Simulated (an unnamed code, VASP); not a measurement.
## Cross-check of MgH2S2 between VASP and the unnamed code

Wanted: the spread between two codes on one cell, functional and k mesh. The cell is taken from a series of runs on this material, whose earlier steps may have relaxed, scaled, displaced or heated it; both programs get it as it stands.

Calculated with the unnamed code; plane waves, with VASP 6.6.1 beside it; revPBE.

The structure was built from a prototype and need not be the compound's stable phase.

### Step 1. Starting point

Symmetry: P-3m1, No. 164, trigonal system. The conventional cell has a = 4.003 Å, b = 4.003 Å, c = 6.238 Å, α = 90.00°, β = 90.00°, γ = 120.00°. S has 1 H at 1.35 Å and 3 Mg at 2.62 Å nearest. Mg has 6 S at 2.62 Å nearest. H has 1 S at 1.35 Å nearest. As first built, before any earlier steps moved the atoms or strained the cell (in the runner's words): all Mn replaced by Mg and O replaced by S in the P-3m1 structure of MnH2O2. Farther neighbours and most contacts between anions are not listed.

### Step 2. The unnamed code: single point, revPBE

The unnamed code runs on its default PAW (the set named soft_2) files.

With cell and atoms fixed, the geometry can't cause a difference; cores, projectors, grids and the points listed under the comparison can.

The input, input.yaml:

```yaml
crystal:
  lattice:
    - [4.0031735463, 0.0, 0.0]
    - [-2.0015867732, 3.4668499869, 0.0]
    - [0.0, 0.0, 6.2381635894]
  atoms:
    - { symbol: S, position: [0.6666666667, 0.3333333333, 0.8018513762] }
    - { symbol: S, position: [0.3333333333, 0.6666666667, 0.1981486238] }
    - { symbol: Mg, position: [0.0, 0.0, 0.0] }
    - { symbol: H, position: [0.6666666667, 0.3333333333, 0.5850253777] }
    - { symbol: H, position: [0.3333333333, 0.6666666667, 0.4149746223] }
kpoints:
  mp_grid: { grid: [7, 7, 4] }
scf:
  occupations: { method: fixed }
hamiltonian:
  xc: revpbe
  pseudopotentials: { kind: paw }
output:
  optics:
    e_range: [0, 20]
    de: 0.05
    sigma: 0.15
    nscf_kmesh: { grid: [7, 7, 4] }
    bands: auto
```

Launch:

```
dft run input.yaml --threads 2 --pin off --max-ram 5120MiB --backend cpu --events-out ev --progress --plain --runs-dir out
```

Numbers of over 12 decimals in the logs are rounded to 6 here.

Log:

```text
Engine: dft, aarch64-unknown-linux-gnu
Pseudopotentials: kind: paw
Pseudopotential: S, paw, valence charge 6, recommended cutoff 420 eV (normal), S.paw
Pseudopotential: Mg, paw, valence charge 10, recommended cutoff 420 eV (normal), Mg.paw
Pseudopotential: H, paw, valence charge 1, recommended cutoff 420 eV (normal), H.paw
Functional definition: revPBE
  parameter kappa = 1.245
  parameter beta = 0.066725
  exchange = pbe_x(kappa = kappa, mu = beta*pi^2/3)
  correlation = pbe_c(beta = beta)
Crystal: 5 atoms, lattice volume = 86.576 Å³
Basis set: ecut = 420 eV, 1701 PW (Γ)
Bands: 17, of which v1, the nominal top of the filled ones, is band 12 counted from 1 (11 counted from 0)
Symmetry: 12 space group operations
Space group: P-3m1 (ITA 164), of the structure as read, at distance tolerance 4.4e-5 Å
k-points: 28 of 196
Non-local potential: S, projectors of the file, l = 0: 2, l = 1: 2, l = 2: 2
Non-local potential: Mg, projectors of the file, l = 0: 3, l = 1: 2, l = 2: 1
Non-local potential: H, projectors of the file, l = 0: 2, l = 1: 1
PAW form: soft (Blöchl's): semilocal exchange-correlation on the pseudo side does not see the compensation charge
PAW frozen core: S, regenerated for the run's functional, and the local potential with it (the file was generated under x = pbe(κ = 0.804, μ = 0.219515), c = pbe(β = 0.066725))
PAW frozen core: Mg, regenerated for the run's functional, and the local potential with it (the file was generated under x = pbe(κ = 0.804, μ = 0.219515), c = pbe(β = 0.066725))
PAW one-centre angular grid: S, 110 points (default); XC on 64 Gauss nodes
PAW one-centre angular grid: Mg, 110 points (default); XC on 64 Gauss nodes
PAW one-centre angular grid: H, 110 points (default); XC on 64 Gauss nodes
Initial density: superposition of atomic densities (neutral atoms: chi_scale 0, normalization atom), corrected by the library's trained network
Initial wavefunctions: pseudopotential atomic-orbital guess
Functional: x = revpbe(κ = 1.245, μ = 0.219515), c = pbe(β = 0.066725)
SCF iter   1: F=—  HF=-3770.014874 eV  |F-HF|=—  |Δ(HF+E_count)|=         —  Δρ=2.91e-3  dr2=5.27e-3  ethr=1.77e-3  ⟨swp⟩=4.6  Hψ=2270  notcnv=0  defer=80
preconditioner: auto → Resta (q_TF=auto, 2.203 Å⁻¹)  ε∞=3.1  [insulator: Δε(μ)=3.680 eV  Ē_g=11.067 eV  n_scr=22 (ndim 8)  ℏωp=16.0 eV  f_vac=0.060  ε∞_Penn≈3.1]
SCF iter   2: F=—  HF=-3770.013447 eV  |F-HF|=—  |Δ(HF+E_count)|=   1.43e-3  Δρ=1.46e-3  dr2=1.32e-3  ethr=2.20e-5  ⟨swp⟩=3.0  Hψ=1087  notcnv=0  defer=84
SCF iter   3: F=—  HF=-3770.014223 eV  |F-HF|=—  |Δ(HF+E_count)|=   7.76e-4  Δρ=3.08e-4  dr2=1.03e-4  ethr=5.49e-6  ⟨swp⟩=2.4  Hψ=650  notcnv=0  defer=84
SCF iter   4: F=—  HF=-3770.014319 eV  |F-HF|=—  |Δ(HF+E_count)|=   9.59e-5  Δρ=8.02e-5  dr2=6.08e-6  ethr=4.27e-7  ⟨swp⟩=2.0  Hψ=693  notcnv=0  defer=84
SCF iter   5: F=—  HF=-3770.014330 eV  |F-HF|=—  |Δ(HF+E_count)|=   1.13e-5  Δρ=2.50e-5  dr2=1.03e-6  ethr=2.53e-8  ⟨swp⟩=2.3  Hψ=717  notcnv=0  defer=49
SCF iter   6: F=—  HF=-3770.014333 eV  |F-HF|=—  |Δ(HF+E_count)|=   2.37e-6  Δρ=5.41e-6  dr2=3.56e-8  ethr=4.30e-9  ⟨swp⟩=2.0  Hψ=665  notcnv=0  defer=41
SCF iter   7: F=—  HF=-3770.014333 eV  |F-HF|=—  |Δ(HF+E_count)|=   2.18e-7  Δρ=1.37e-6  dr2=2.88e-9  ethr=1.48e-10  ⟨swp⟩=2.0  Hψ=672  notcnv=0  defer=50
SCF iter   8: F=—  HF=-3770.014333 eV  |F-HF|=—  |Δ(HF+E_count)|=   1.41e-8  Δρ=3.96e-7  dr2=2.48e-10  ethr=1.20e-11  ⟨swp⟩=2.1  Hψ=694  notcnv=0  defer=53
SCF iter   9: F=—  HF=-3770.014333 eV  |F-HF|=—  |Δ(HF+E_count)|=   1.01e-9  Δρ=9.93e-8  dr2=1.48e-11  ethr=1.03e-12  ⟨swp⟩=2.0  Hψ=660  notcnv=0  defer=54
SCF iter  10: F=-3770.014333 eV  HF=-3770.014333 eV  |F-HF|=9.09e-13  |Δ(HF+E_count)|=  6.91e-11  Δρ=2.31e-8  dr2=6.58e-13  ethr=1.00e-12  ⟨swp⟩=8.2  Hψ=2161  notcnv=0
SCF 1 converged in 10 iterations: F = -3770.014333 eV  dr2 = 6.58e-13
  greatest PAW one-centre occupation: 1.000 electrons in one spin orbital (limit 2), on the Mg atom at site 2 (counted from 0), in its partial waves of l = 0
NSCF: frozen V_eff on 28 k-points
NSCF: frozen V_eff on 1 k-points
[...]
output.optics: what the bands over the 62 summed would add to eps1, eps2 and the energy-loss function is held between a lower and an upper bound (6 Lanczos steps). eps1, eps2 and their loss function (loss_summed_bands) are given on every row as the summed bands alone make them. Along an axis, on a row where the two bounds hold the loss function to about 1 % of the greater of itself and 0.5 % of |1/eps|, its cell (loss_completed) is given, with the completed eps1 and eps2 that it is formed of (a cell that is left empty reads nan in the table and null in the record). The two bounds hold it so along every axis on all 401 rows up to 20.000 eV. [rest of the remark cut]
SCF converged after 10 iterations
Free energy (F): -3770.014333 eV
Harris-Foulkes:  -3770.014333 eV  (|F-HF|=9.09e-13)
Internal energy: -3770.014333 eV  (E = F + TS)
E sigma→0 (E₀):  -3770.014333 eV
Fermi energy:    2.135710 eV
--- Per-component energies (eV) ---
  E_band       = -421.438382
  E_kinetic    = 317.554537
  E_local      = -2391.101304  (includes V_loc(G=0)·N_el)
  E_nonlocal   = 154.482847
  E_hartree    = 886.160664
  E_xc         = -242.133820
  E_vxc        = -235.782683  (∫ρ·V_xc dr)
  E_paw        = -1501.037770  (= ΣΔE_a)
  E_vpaw       = -38.910744  (= ΣTr[D̂ρ^β])
  E_aug_tail   = -0.002361  (compensation charges beyond the density's cutoff)
  E_ewald      = -993.863733
  E_core_change = -0.073392  (= ΣΔE_core)
  E_smearing   = -0.000000  (= −TS)
  E_closure    = -0.000000  (closes the sum)
  Σ components = -3770.014333   (vs F -3770.014333, Δ=0.00e0)
--- Band table (eV; the first three rows and the last of 28) ---
  k-point 0: bands = [... 8 lower, 1.4669, 1.4669, 2.1111, 2.1111, 5.8399, 6.2015, 8.1619, 9.9412, ... 1 higher]
  k-point 1: bands = [... 8 lower, 1.4929, 1.4929, 2.0832, 2.0832, 6.2778, 6.5879, 7.8787, 9.7907, ... 1 higher]
  k-point 2: bands = [... 8 lower, 1.5216, 1.5216, 2.0524, 2.0524, 6.6870, 7.3112, 8.1057, 8.1580, ... 1 higher]
  k-point 27: bands = [... 8 lower, -0.6840, 0.6062, 1.0522, 1.0583, 7.2685, 7.2753, 8.7612, 9.9421, ... 1 higher]
```

Run time: 81 s. Hardware: 2 threads of Arm Neoverse V1, shared host.

### Step 3. VASP: single point, revPBE

The same cell, functional and mesh now go to VASP, with its own data sets.

Lines of VASP's logs that name or quote its potential files are left out.

The input, INCAR:

```
SYSTEM = MgH2S2
PREC = Accurate
ENCUT = 520
EDIFF = 1E-06
NELM = 120
ISMEAR = 0
SIGMA = 0.01
LREAL = .FALSE.
ALGO = Normal
GGA = RE
NBANDS = 14
LORBIT = 11
LWAVE = .FALSE.
LCHARG = .FALSE.
ISIF = 2
LASPH = .TRUE.
GGA_COMPAT = .FALSE.
EFERMI = MIDGAP
KPAR = 2
```

The input, POSCAR:

```
MgH2S2
1.0
    4.0031735463      0.0000000000      0.0000000000
   -2.0015867732      3.4668499869      0.0000000000
    0.0000000000      0.0000000000      6.2381635894
S Mg H
2 1 2
Direct
    0.6666666667      0.3333333333      0.8018513762
    0.3333333333      0.6666666667      0.1981486238
    0.0000000000      0.0000000000      0.0000000000
    0.6666666667      0.3333333333      0.5850253777
    0.3333333333      0.6666666667      0.4149746223
```

The input, KPOINTS:

```
Automatic mesh
0
Gamma
7 7 4
0 0 0
```

The projector-augmented-wave data sets are S, Mg and H (PBE family, release 64).

Launch:

```
mpirun -np 2 vasp_std
```

Log:

```text
[banner, memory and clock lines left out]
running    2 mpi-ranks, on    1 nodes
 distrk:  each k-point on    1 cores,    2 groups
 distr:  one band on    1 cores,    1 groups

 POSCAR found type information on POSCAR S MgH
 POSCAR found :  3 types and       5 ions
|                                                                             |
|               ----> ADVICE to this user running VASP <----                  |
|                                                                             |
|     You enforced a specific xc type in the INCAR file but a different       |
|     [... a line on the potential file left out ...]
|     I HOPE YOU KNOW WHAT YOU ARE DOING!                                     |
|                                                                             |

 LDA part: xc-table for (Slater+PW92), standard interpolation
 POSCAR, INCAR and KPOINTS ok, starting setup
 FFT: planning ... GRIDC
 FFT: planning ... GRID_SOFT
 FFT: planning ... GRID
 WAVECAR not read
 entering main loop
       N       E                     dE             d eps       ncg     rms          rms(c)
DAV:   1     0.645455389021E+02    0.64546E+02   -0.63732E+03   792   0.921E+02
DAV:   2    -0.138538293400E+02   -0.78399E+02   -0.71905E+02  1134   0.157E+02
DAV:   3    -0.196939860978E+02   -0.58402E+01   -0.58159E+01  1024   0.478E+01
DAV:   4    -0.197745422276E+02   -0.80556E-01   -0.80523E-01   982   0.676E+00
DAV:   5    -0.197763741570E+02   -0.18319E-02   -0.18318E-02  1078   0.103E+00    0.110E+01
DAV:   6    -0.191822882670E+02    0.59409E+00   -0.80293E-01   868   0.457E+00    0.717E+00
DAV:   7    -0.190820625251E+02    0.10023E+00   -0.52221E-01   970   0.387E+00    0.236E+00
DAV:   8    -0.190809393184E+02    0.11232E-02   -0.46204E-02   898   0.127E+00    0.423E-01
DAV:   9    -0.190811106600E+02   -0.17134E-03   -0.26162E-03  1036   0.353E-01    0.127E-01
DAV:  10    -0.190820970800E+02   -0.98642E-03   -0.91243E-04   814   0.218E-01    0.312E-02
DAV:  11    -0.190822542552E+02   -0.15718E-03   -0.16461E-04   970   0.953E-02    0.348E-02
DAV:  12    -0.190822821008E+02   -0.27846E-04   -0.39357E-05   850   0.449E-02    0.465E-03
DAV:  13    -0.190822830801E+02   -0.97928E-06   -0.78362E-07   830   0.706E-03
   1 F= -.19082283E+02 E0= -.19082283E+02  d E =0.000000E+00
```

Hardware: 2 MPI ranks of Intel Xeon Platinum 8488C (Sapphire Rapids), shared host.

OUTCAR, selected parts (step 3):

```text
ion  position               nearest neighbor table
   1  0.667  0.333  0.802-   4 1.35   3 2.62   3 2.62   3 2.62
   2  0.333  0.667  0.198-   5 1.35   3 2.62   3 2.62   3 2.62
   3  0.000  0.000  0.000-   1 2.62   2 2.62   1 2.62   2 2.62   1 2.62   2 2.62
   4  0.667  0.333  0.585-   1 1.35
   5  0.333  0.667  0.415-   2 1.35

  LATTYP: Found a hexagonal cell.
 ALAT       =     4.0031735463
 C/A-ratio  =     1.5583045594

 Subroutine GETGRP returns: Found 12 space group operations
 (whereof 12 operations were pure point group operations)

The static configuration has the point symmetry D_3d.

 Found     28 irreducible k-points:

   k-points           NKPTS =     28   k-points in BZ     NKDIM =     28   number of bands    NBANDS=     14

   dimension x,y,z NGX =    30 NGY =   30 NGZ =   48
   dimension x,y,z NGXF=    60 NGYF=   60 NGZF=   96

   ENCUT  =  520.0 eV  38.22 Ry    6.18 a.u.   7.44  7.44 11.60*2*pi/ulx,y,z

   NELECT =      16.0000    total number of electrons

 k-points in reciprocal lattice and weights: Automatic mesh
   0.00000000  0.00000000  0.00000000       0.005
   0.14285714  0.00000000  0.00000000       0.031
   0.28571429  0.00000000  0.00000000       0.031
   0.42857143  0.00000000  0.00000000       0.031
   0.14285714  0.14285714  0.00000000       0.031
   0.28571429  0.14285714  0.00000000       0.061
   0.42857143  0.14285714  0.00000000       0.031
   0.28571429  0.28571429  0.00000000       0.031
   0.00000000  0.00000000  0.25000000       0.010
[...]
0.42857143  0.14285714  0.50000000       0.031
   0.28571429  0.28571429  0.50000000       0.031

 average (electrostatic) potential at core
       1 -89.4153       2 -89.4153       3 -39.8656       4 -36.8861       5 -36.8861

 E-fermi :   2.5596

 k-point     1 :       0.0000    0.0000    0.0000
  band No.  band energies     occupation
    ...
      4      -2.4083      2.00000
      5       0.0321      2.00000
      6       0.0321      2.00000
      7       0.6745      2.00000
      8       0.6745      2.00000
      9       4.4191      0.00000
     10       4.7679      0.00000
     11       6.7413      0.00000
     12       8.5114      0.00000
     13       8.5114      0.00000
    ...

 k-point     2 :       0.1429    0.0000    0.0000
  band No.  band energies     occupation
    ...
      4      -2.5178      2.00000
      5      -0.5304      2.00000
      6      -0.1722      2.00000
      7       0.1691      2.00000
      8       0.7000      2.00000
      9       4.9962      0.00000
     10       5.3226      0.00000
     11       6.7479      0.00000
     12       8.2984      0.00000
     13       8.8610      0.00000
    ...

 k-point     3 :       0.2857    0.0000    0.0000
  band No.  band energies     occupation
    ...
      4      -2.8801      2.00000
      5      -1.4707      2.00000
      6      -0.6134      2.00000
      7      -0.5150      2.00000
      8       0.6613      2.00000
      9       5.4499      0.00000
     10       5.8272      0.00000
     11       7.3346      0.00000
     12       7.6844      0.00000
     13       8.7241      0.00000
    ...

  Total        0.5558250      0.5558250      0.2380091     -0.0000000      0.0000000      0.0000000
  in kB       10.2861401     10.2861401      4.4046143     -0.0000000      0.0000000      0.0000000
  external PRESSURE =       8.3256315 kB  Pullay stress =       0.0000000 kB

  energy-cutoff  :      520.00
  volume of cell :       86.58
      direct lattice vectors                 reciprocal lattice vectors
     4.003173546  0.000000000  0.000000000     0.249801811  0.144223143  0.000000000
    -2.001586773  3.466849987  0.000000000     0.000000000  0.288446285  0.000000000
     0.000000000  0.000000000  6.238163589     0.000000000  0.000000000  0.160303587

 POSITION                                       TOTAL-FORCE (eV/Angst)
 -----------------------------------------------------------------------------------
      2.00159      1.15562      5.00208        -0.000000     -0.000000     -0.178099
     -0.00000      2.31123      1.23608         0.000000     -0.000000      0.178099
      0.00000      0.00000      0.00000        -0.000000      0.000000      0.000000
      2.00159      1.15562      3.64948        -0.000000      0.000000      0.140995
     -0.00000      2.31123      2.58868        -0.000000      0.000000     -0.140995
 -----------------------------------------------------------------------------------
    total drift:                               -0.000000     -0.000000     -0.000000

  FREE ENERGIE OF THE ION-ELECTRON SYSTEM (eV)
  ---------------------------------------------------
  free  energy   TOTEN  =       -19.0822830801 eV

  energy  without entropy=      -19.0822830801  energy(sigma->0) =      -19.08228308

 total charge
# of ion       s       p       d       tot
------------------------------------------
    1        1.318   2.494   0.000   3.812
    2        1.318   2.494   0.000   3.812
    3        0.132   0.121   0.035   0.288
    4        0.556   0.037   0.000   0.593
    5        0.556   0.037   0.000   0.593
--------------------------------------------------
tot          3.880   5.183   0.035   9.097

[... 3 further parts left out ...]
```

The run ends at a pressure of 0.83 GPa, with forces up to 0.18 eV/Å.

### Step 4. Side by side

Known differences besides the potentials themselves: fixed occupations in the unnamed code, narrow Gaussian smearing in VASP; the data sets hold 24 valence electrons in the unnamed code (on its default PAW (the set named soft_2) files) and 16 in VASP; the cutoff is 420 eV in the unnamed code and 520 eV in VASP; the unnamed code makes its cores anew for this functional, VASP keeps those of its PBE data sets. Total energies have different zeros and are not compared.

Compared:

| quantity | unnamed code | VASP | difference |
| --- | --- | --- | --- |
| gap on the k mesh (eV) | 3.704 | 3.719 | -0.015 |

A gap on the mesh is an upper bound, since the band edges may lie between its points.

### Step 5. What came out

```json
{
 "difference in gap on the k mesh (single point, revPBE)": "-0.015 eV"
}
```

The difference in gap on the k mesh is -0.015 eV (single point, revPBE), within the 0.08 eV picked in this series as the mark of a large difference. The data sets hold unlike numbers of valence electrons (24 in the unnamed code and 16 in VASP), so part of the differences may come from the potentials. Such differences can come from data sets, numerical settings and the points named under the comparisons, not from the functional's error against experiment.

[Lines on the potential files, build, host, timing and source positions are cut from VASP's logs without a mark.]

[Logs are printed without paths, hosts, clocks, repeated set-up lines and the standing remarks that a program may print on its own settings, such as how far it seeks lower states.]

[Hosts, paths, dates, database ids (printed as entryN), source tags and the programs' standing remarks are cut or masked in the printed files.]

[VASP runs that did not converge can be left out without a line of their own.]
